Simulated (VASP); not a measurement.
# Sc (a cell with a defect) in VASP: a series of runs

The runs below take Sc (a cell with a defect) through single point, with PBE+D3(BJ).

All numbers are computed with VASP 6.6.1; they aren't measurements. Logs are shortened: lines on timing, memory, paths and dates and some standing lists are left out, and cuts for length are marked.

## Step 1: The cell of the first run

The cell holds a defect, 13 atoms: a = 6.618 Å, b = 9.926 Å, c = 5.268 Å, α = 90.00°, β = 90.00°, γ = 120.00°.

## Step 2: Single point, PBE+D3(BJ)

Contents of INCAR:

```
PREC = Accurate ; ENCUT = 520
EDIFF = 1E-7 ; ISMEAR = -1
SIGMA = 0.15 ; LREAL = F
LASPH = T ; NELM = 60
ALGO = Normal ; ISIF = 2
LWAVE = F ; LCHARG = F
GGA = PE ; IVDW = 12
NBANDS = 84
```

Contents of KPOINTS:

```
Automatic mesh
0
Gamma
  2 1 2
```

Contents of POSCAR:

```
Sc
1.0
    6.6176000000      0.0000000000      0.0000000000
   -4.9632000000      8.5965150000      0.0000000000
    0.0000000000      0.0000000000      5.2680000000
Sc
13
Direct
   -0.0294871017      0.3175705504      0.2457099468
    0.5353193552      0.3148834150      0.3588648443
    0.4690095929      0.5725576004      0.4716780562
    0.4093520310      0.4192512896      0.9596621109
    0.3132320354      0.9819560601      0.2264047077
    0.4376717694      0.7222229008      1.0896165528
    0.5226268541      0.0798346772     -0.1727410782
    0.3023544759     -0.2106783970      0.6888003037
    0.9179211451      0.6295807080      0.3998291572
    0.8899346610      0.4055713275      0.8067008352
    0.7375787960      0.9639952934      0.4051632498
    0.8385635440      0.7502575171      0.8925018983
   -0.0045499371      0.1628566925     -0.2404517844
```

Potentials or basis: VASP PAW PBE potentials, release 64 (Sc_sv).

On the command line:

```bash
cat potpaw_PBE.64/Sc_sv/POTCAR > POTCAR
mpirun -np 1 vasp_std > vasp.out
```

OUTCAR:

```text
PREC = Accurate
   ENCUT = 520
   EDIFF = 1E-7
   ISMEAR = -1
   LREAL = F
   LASPH = T
   NELM = 60
   ISIF = 2
   GGA = PE
   IVDW = 12
 IVDW          = 12

 ion  position               nearest neighbor table
   1  0.971  0.318  0.246-  10 2.62   2 2.93   4 2.97  13 3.03  13 3.16  11 3.16  10 3.20   3 3.22
                             9 3.38
   2  0.535  0.315  0.359-   4 2.66   3 2.87   9 2.88   1 2.93   5 2.95  10 3.13   7 3.37
   3  0.469  0.573  0.472-   6 2.57   9 2.76   2 2.87   4 2.91   4 3.02   8 3.09  12 3.11   1 3.22
                            11 3.39
   4  0.409  0.419  0.960-   2 2.66  13 2.85   3 2.91   1 2.97   6 3.00   3 3.02  12 3.11  10 3.35

   5  0.313  0.982  0.226-   7 2.44   2 2.95  11 3.05   8 3.08   6 3.16   9 3.28  12 3.32   7 3.40
                             8 3.40
   6  0.438  0.722  0.090-   8 2.51   3 2.57  12 2.73  11 2.77   4 3.00   5 3.16
   7  0.523  0.080  0.827-   5 2.44   8 2.60  13 2.83  10 2.92  11 3.15   2 3.37   5 3.40
   8  0.302  0.789  0.689-   6 2.51   7 2.60   9 2.70  11 2.92   5 3.08   3 3.09  12 3.09   5 3.40

   9  0.918  0.630  0.400-   8 2.70   3 2.76   2 2.88  12 3.01  10 3.03  12 3.08   5 3.28   1 3.38

  10  0.890  0.406  0.807-   1 2.62  13 2.83   7 2.92   9 3.03   2 3.13   1 3.20   4 3.35
  11  0.738  0.964  0.405-  13 2.63   6 2.77   8 2.92   5 3.05   7 3.15   1 3.16   3 3.39
  12  0.839  0.750  0.893-   6 2.73   9 3.01   9 3.08   8 3.09   4 3.11   3 3.11   5 3.32
  13  0.995  0.163  0.760-  11 2.63   7 2.83  10 2.83   4 2.85   1 3.03   1 3.16

  LATTYP: Found a simple monoclinic cell.
 ALAT       =     6.6176000000
 B/A-ratio  =     0.7960589942
 C/A-ratio  =     1.3228757196
 COS(beta)  =    -0.1889822273

  Lattice vectors:

 A1 = (   6.6176000000,   0.0000000000,   0.0000000000)
 A2 = (   0.0000000000,   0.0000000000,   5.2680000000)
 A3 = (  -1.6544000000,  -8.5965150000,   0.0000000000)

Analysis of symmetry for initial positions (statically):
=====================================================================
 Subroutine PRICEL returns:
 Original cell was already a primitive cell.

 Routine SETGRP: Setting up the symmetry group for a
 simple monoclinic supercell.

 Subroutine GETGRP returns: Found  1 space group operations
 (whereof  1 operations were pure point group operations)
 out of a pool of  4 trial point group operations.

The static configuration has the point symmetry C_1 .

Analysis of symmetry for dynamics (positions and initial velocities):
=====================================================================
 Subroutine PRICEL returns:
 Original cell was already a primitive cell.

 Routine SETGRP: Setting up the symmetry group for a
 simple monoclinic supercell.

 Subroutine GETGRP returns: Found  1 space group operations
 (whereof  1 operations were pure point group operations)
 out of a pool of  4 trial point group operations.

The dynamic configuration has the point symmetry C_1 .

 Subroutine INISYM returns: Found  1 space group operations
 (whereof  1 operations are pure point group operations),
 and found     1 'primitive' translations

----------------------------------------------------------------------------------------

                                     Primitive cell

  volume of cell :     299.6876

  direct lattice vectors                    reciprocal lattice vectors
     6.617600000  0.000000000  0.000000000     0.151112186  0.087244657  0.000000000
    -4.963200000  8.596515000  0.000000000     0.000000000  0.116326209  0.000000000
     0.000000000  0.000000000  5.268000000     0.000000000  0.000000000  0.189825361

  length of vectors
     6.617600000  9.926400374  5.268000000     0.174489320  0.116326209  0.189825361

  position of ions in fractional coordinates (direct lattice)
     0.970512898  0.317570550  0.245709947
     0.535319355  0.314883415  0.358864844
     0.469009593  0.572557600  0.471678056
     0.409352031  0.419251290  0.959662111
     0.313232035  0.981956060  0.226404708
     0.437671769  0.722222901  0.089616553
     0.522626854  0.079834677  0.827258922
     0.302354476  0.789321603  0.688800304
     0.917921145  0.629580708  0.399829157
     0.889934661  0.405571327  0.806700835
     0.737578796  0.963995293  0.405163250
     0.838563544  0.750257517  0.892501898
     0.995450063  0.162856693  0.759548216

  ion indices of the primitive-cell ions
   primitive index   ion index
                 1           1
                 2           2
                 3           3
                 4           4
                 5           5
                 6           6
                 7           7
                 8           8
                 9           9
                10          10
                11          11
                12          12
                13          13

----------------------------------------------------------------------------------------

 KPOINTS: Automatic mesh

Automatic generation of k-mesh.
 Grid dimensions read from file:
 generate k-points for:    2    1    2

 Generating k-lattice:

  Cartesian coordinates                     Fractional coordinates (reciprocal lattice)
     0.075556093  0.043622328  0.000000000     0.500000000  0.000000000  0.000000000
     0.000000000  0.116326209  0.000000000     0.000000000  1.000000000  0.000000000
     0.000000000  0.000000000  0.094912680     0.000000000  0.000000000  0.500000000

  Length of vectors
     0.087244660  0.116326209  0.094912680

  Shift w.r.t. Gamma in fractional coordinates (k-lattice)
     0.000000000  0.000000000  0.000000000

 Subroutine IBZKPT returns following result:
 ===========================================

 Found      4 irreducible k-points:

 Following reciprocal coordinates:
            Coordinates               Weight
  0.000000  0.000000  0.000000      1.000000
  0.500000  0.000000  0.000000      1.000000
  0.000000  0.000000  0.500000      1.000000
  0.500000  0.000000  0.500000      1.000000
   k-points           NKPTS =      4   k-points in BZ     NKDIM =      4   number of bands    NBANDS=     84
   number of dos      NEDOS =    301   number of ions     NIONS =     13
   total plane-waves  NPLWV = 160000
   dimension x,y,z NGX =    50 NGY =   80 NGZ =   40
   dimension x,y,z NGXF=   100 NGYF=  160 NGZF=   80
   ions per type =              13
   NGX,Y,Z   is equivalent  to a cutoff of  12.56, 13.40, 12.62 a.u.
   NGXF,Y,Z  is equivalent  to a cutoff of  25.12, 26.80, 25.25 a.u.
 SYSTEM =  unknown system
   PREC   = accura    normal or accurate (medium, high low for compatibility)
   ISTART =      0    job   : 0-new  1-cont  2-samecut
   ICHARG =      2    charge: 1-file 2-atom 10-const
   ISPIN  =      1    spin polarized calculation?
   LNONCOLLINEAR =      F non collinear calculations
   LSORBIT =      F    spin-orbit coupling
   LASPH  =      T    aspherical Exc in radial PAW
   ENCUT  =  520.0 eV  38.22 Ry    6.18 a.u.  12.30 18.46  9.79*2*pi/ulx,y,z
   NELM   =     60;   NELMIN=  2; NELMDL= -5     # of ELM steps
   EDIFF  = 0.1E-06   stopping-criterion for ELM
   LREAL  =      F    real-space projection
   EDIFFG = 0.1E-05   stopping-criterion for IOM
   NSW    =      0    number of steps for IOM
   IBRION =     -1    ionic relax: 0-MD 1-quasi-New 2-CG
   NFREE  =      0    steps in history (QN), initial steepest desc. (CG)
   ISIF   =      2    stress and relaxation
   ISYM   =      2    0-nonsym 1-usesym 2-fastsym
   POTIM  = 0.5000    time-step for ionic-motion
   TEBEG  =    0.0;   TEEND  =   0.0 temperature during run
   PSTRESS=    0.0 pullay stress
   NELECT =     143.0000    total number of electrons
   NUPDOWN=      -1.0000    fix difference up-down
   EMIN   =  10.00;   EMAX   =-10.00  energy-range for DOS
   EFERMI =   0.00;   METHOD = LEGACY
   ISMEAR =    -1;   SIGMA  =   0.15  broadening in eV -4-tet -1-fermi 0-gaus
   EFERMI_NEDOS =   21; number of points for ismear=-14 and -15
   IALGO  =     38    algorithm
   IMIX   =      4    mixing-type and parameters
     AMIX     =   0.40;   BMIX     =  1.00
     AMIX_MAG =   1.60;   BMIX_MAG =  1.00
  volume/ion in A,a.u.               =      23.05       155.57
  Fermi-wavevector in a.u.,A,eV,Ry     =   1.279275  2.417479 22.266543  1.636545
  Thomas-Fermi vector in A             =   2.411770
   LORBIT       =      0    0 simple, 1 ext, 2 COOP (PROOUT), +10 PAW based schemes
   GGA     = PE    functional components
   LHFCALC =     F    Hartree Fock is set to
   AEXX    =    0.0000 exact exchange contribution
   IVDW    =    12    specifies the selected vdW correction
   LEPSILON=     F    determine dielectric tensor
   LRPA    =     F    only Hartree local field effects (RPA)
 non-spin polarized calculation
  energy-cutoff  :      520.00
  volume of cell :      299.69
 maximum number of plane-waves:      8076
 NGX is ok and might be reduce to    50
   NGX = 25   NGY = 37   NGZ = 19

 number of electron     143.0000001 magnetization

 Free energy of the ion-electron system (eV)
  ---------------------------------------------------
  ext. energy  EPLUGINS =         0.00000000
  ---------------------------------------------------
  free energy    TOTEN  =       -74.63646225 eV

  energy without entropy =      -73.19007626  energy(sigma->0) =      -73.91326926

 E-fermi :   3.9868     XC(G=0): -10.0417

 val. band max:        3.9693822990   @ k =   0.0000   0.0000   0.5000
 cond. band min:       4.0268241893   @ k =   0.0000   0.0000   0.0000
 fundamental gap:      0.0574418904
 Fermi energy:         3.9868331377

 k-point     1 :       0.0000    0.0000    0.0000
  band No.  band energies     occupation
      1     -45.4888      2.00000
      2     -45.3508      2.00000
      3     -45.2869      2.00000
      4     -45.1913      2.00000
      5     -45.1688      2.00000
      6     -45.0980      2.00000
[... 75 lines left out ...]
     82       4.9511      0.00323
     83       5.0703      0.00146

 k-point     2 :       0.5000    0.0000    0.0000
  band No.  band energies     occupation
      1     -45.4881      2.00000
      2     -45.3498      2.00000
      3     -45.2872      2.00000
      4     -45.1829      2.00000
      5     -45.1771      2.00000
      6     -45.0993      2.00000
[... 75 lines left out ...]
     82       4.9649      0.00294
     83       5.0763      0.00140

 k-point     3 :       0.0000    0.0000    0.5000
  band No.  band energies     occupation
      1     -45.4869      2.00000
      2     -45.3411      2.00000
      3     -45.2883      2.00000
      4     -45.1828      2.00000
      5     -45.1704      2.00000
      6     -45.0967      2.00000
[... 75 lines left out ...]
     82       4.9264      0.00380
     83       4.9923      0.00245

 k-point     4 :       0.5000    0.0000    0.5000
  band No.  band energies     occupation
      1     -45.4864      2.00000
      2     -45.3409      2.00000
      3     -45.2883      2.00000
      4     -45.1818      2.00000
      5     -45.1687      2.00000
      6     -45.0959      2.00000
[... 75 lines left out ...]
     82       4.8725      0.00544
     83       4.9435      0.00339
 [bands above 83 left out]

------------------------ aborting loop because EDIFF is reached ----------------------------------------

 Edisp (eV)   -5.42549

 E8    (eV) :    -2.6395

  FORCE on cell =-STRESS in cart. coord.  units (eV):
  Direction    XX          YY          ZZ          XY          YZ          ZX
  --------------------------------------------------------------------------------------
  -------------------------------------------------------------------------------------
  Total       3.88164     7.80182    12.91841     1.44121     1.63625     3.60025
  in kB      20.75188    41.70979    69.06386     7.70496     8.74767    19.24752
  external pressure =       43.84 kB  Pullay stress =        0.00 kB

 VOLUME and BASIS-vectors are now :
 -----------------------------------------------------------------------------
  energy-cutoff  :      520.00
  volume of cell :      299.69
      direct lattice vectors                 reciprocal lattice vectors
     6.617600000  0.000000000  0.000000000     0.151112186  0.087244657  0.000000000
    -4.963200000  8.596515000  0.000000000     0.000000000  0.116326209  0.000000000
     0.000000000  0.000000000  5.268000000     0.000000000  0.000000000  0.189825361

 POSITION                                       TOTAL-FORCE (eV/Angst)
 -----------------------------------------------------------------------------------
      4.84630      2.73000      1.29440         0.398519     -0.187393      1.487493
      1.97970      2.70690      1.89050        -0.070154     -1.301971      1.029984
      0.26200      4.92200      2.48480        -1.089297     -0.192549      1.187784
      0.62810      3.60410      5.05550         0.450803      0.156296     -1.257788
     -2.80080      8.44140      1.19270        -1.574903     -0.701028      1.328239
     -0.68820      6.20860      0.47210        -1.471730      0.126458      0.259289
      3.06230      0.68630      4.35800        -0.247797      1.240646     -0.702436
     -1.91670      6.78542      3.62860        -0.108979     -0.800339     -0.778848
      2.94970      5.41220      2.10630         0.810429     -0.040585     -1.479254
      3.87630      3.48650      4.24970        -0.795036      2.025495     -0.569062
      0.09650      8.28700      2.13440         1.132611     -0.177018     -0.982962
      1.82560      6.44960      4.70170         0.604544      0.694372     -0.154202
      5.77920      1.40000      4.00130         1.960991     -0.842386      0.631763
 -----------------------------------------------------------------------------------
    total drift:                               -0.000020     -0.000204      0.000087

  FREE ENERGIE OF THE ION-ELECTRON SYSTEM (eV)
  ---------------------------------------------------
  free  energy   TOTEN  =       -80.0619528228 eV

  energy  without entropy=      -78.6155668240  energy(sigma->0) =      -79.33875982
```

Wall time 14 min (1 thread of AMD EPYC, shared host); peak memory 0.37 GiB.

Results:

```
Free energy                : -80.0620 eV
Pressure                   : 4.4 GPa
Largest force              : 2.249 eV/Å
Band gap on the k mesh     : zero (an odd number of electrons rules out a gap without spin polarisation)
Dispersion energy per atom : -0.417 eV
```

Forces on the atoms (eV/Å):
```
Sc   0.399 -0.187  1.487
Sc  -0.070 -1.302  1.030
Sc  -1.089 -0.193  1.188
Sc   0.451  0.156 -1.258
Sc  -1.575 -0.701  1.328
Sc  -1.472  0.126  0.259
Sc  -0.248  1.241 -0.702
Sc  -0.109 -0.800 -0.779
Sc   0.810 -0.041 -1.479
Sc  -0.795  2.025 -0.569
Sc   1.133 -0.177 -0.983
Sc   0.605  0.694 -0.154
Sc   1.961 -0.842  0.632
```

Levels at points of the mesh, in eV from the Fermi level:
```csv
k point,band 67,band 68,band 69,band 70,band 71,band 72,band 73,band 74,band 75,band 76
"(0.00, 0.00, 0.00)",-0.52,-0.45,-0.35,-0.29,-0.11,0.04,0.11,0.25,0.35,0.40
"(0.50, 0.00, 0.00)",-0.45,-0.28,-0.23,-0.19,-0.13,-0.06,0.12,0.22,0.29,0.34
"(0.00, 0.00, 0.50)",-0.64,-0.48,-0.34,-0.27,-0.02,0.08,0.10,0.17,0.28,0.42
"(0.50, 0.00, 0.50)",-0.57,-0.52,-0.35,-0.13,-0.11,-0.02,0.14,0.22,0.26,0.35
```

Caveat: the k points lie up to 0.66 Å⁻¹ apart, too coarse for converged energies and pressures of a metal; the atoms stand as in a frame of molecular dynamics.

## Step 3: Single point, PBE+D3(BJ)

Contents of INCAR:

```
PREC = Accurate ; ENCUT = 520
EDIFF = 1E-7 ; ISMEAR = -1
SIGMA = 0.15 ; LREAL = F
LASPH = T ; NELM = 100
ALGO = Normal ; ISIF = 2
LWAVE = F ; LCHARG = T
GGA = PE ; IVDW = 12
LELF = T ; LVHAR = T
NBANDS = 84
```

Contents of KPOINTS:

```
regular mesh
0
Gamma
  2 1 2
```

Contents of POSCAR:

```
Sc
1.0
    6.6176000000      0.0000000000      0.0000000000
   -4.9632000000      8.5965150000      0.0000000000
    0.0000000000      0.0000000000      5.2680000000
Sc
13
Direct
   -0.0078618471      0.2787059640      0.3540432802
    0.4232211842      0.2631182520      0.4471716021
    0.4751905214      0.5953459047      0.5694191344
    0.4405068020      0.4298835051      0.9253416856
    0.1789939390      0.9349835369      0.2057706910
    0.3027880149      0.6575455286      1.1639711465
    0.6483602775      0.1342055472     -0.0439635535
    0.3700811035     -0.1281333191      0.6111427487
    0.8202790899      0.6006969103      0.2553530752
    0.9595694053      0.4777052096      0.6985383447
    0.7593188232      0.9319125250      0.3178815490
    0.8403055616      0.8133877507      0.7373766135
    0.1287743463      0.1205023198     -0.1103075171
```

Potentials or basis: VASP PAW PBE potentials, release 64 (Sc_sv).

On the command line:

```bash
cat potpaw_PBE.64/Sc_sv/POTCAR > POTCAR
mpirun -np 1 vasp_std > vasp.out
```

It took 19 min on 1 thread of AMD EPYC, shared host; peak memory 0.36 GiB.

Results (log left out):

```
Free energy                : -81.5647 eV
Pressure                   : 2.7 GPa
Largest force              : 2.270 eV/Å
Band gap on the k mesh     : zero (an odd number of electrons rules out a gap without spin polarisation)
Dispersion energy per atom : -0.417 eV
```

Forces in eV/Å, atoms in the order of the input:
```
Sc   0.152  0.207  0.232
Sc   1.378 -0.458 -0.827
Sc  -0.903 -0.459 -0.666
Sc  -0.094 -0.720  0.918
Sc   0.681 -0.755  0.012
Sc  -0.308  0.009 -1.366
Sc  -0.392  0.658 -0.468
Sc  -0.534 -0.589  1.586
Sc   0.302  0.228 -0.431
Sc  -0.468  0.754  1.233
Sc  -0.168  0.566 -1.575
Sc   1.284 -0.033  1.871
Sc  -0.930  0.591 -0.521
```

Stress tensor (GPa, compression positive):
```
0.37 2.12 2.73
2.12 3.39 0.25
2.73 0.25 4.43
```

Levels at points of the mesh, in eV from the Fermi level:
```tsv
k point	band 68	band 69	band 70	band 71	band 72	band 73	band 74	band 75
(0.00, 0.00, 0.00)	-0.48	-0.40	-0.17	-0.13	-0.09	0.06	0.19	0.33
(0.50, 0.00, 0.00)	-0.40	-0.29	-0.21	-0.10	-0.06	0.04	0.22	0.32
(0.00, 0.00, 0.50)	-0.36	-0.19	-0.18	0.03	0.07	0.09	0.19	0.25
(0.50, 0.00, 0.50)	-0.39	-0.32	-0.23	-0.14	0.04	0.24	0.28	0.33
```

Caveat: the k points lie up to 0.66 Å⁻¹ apart, too coarse for converged energies and pressures of a metal; the atoms stand as in a frame of molecular dynamics.
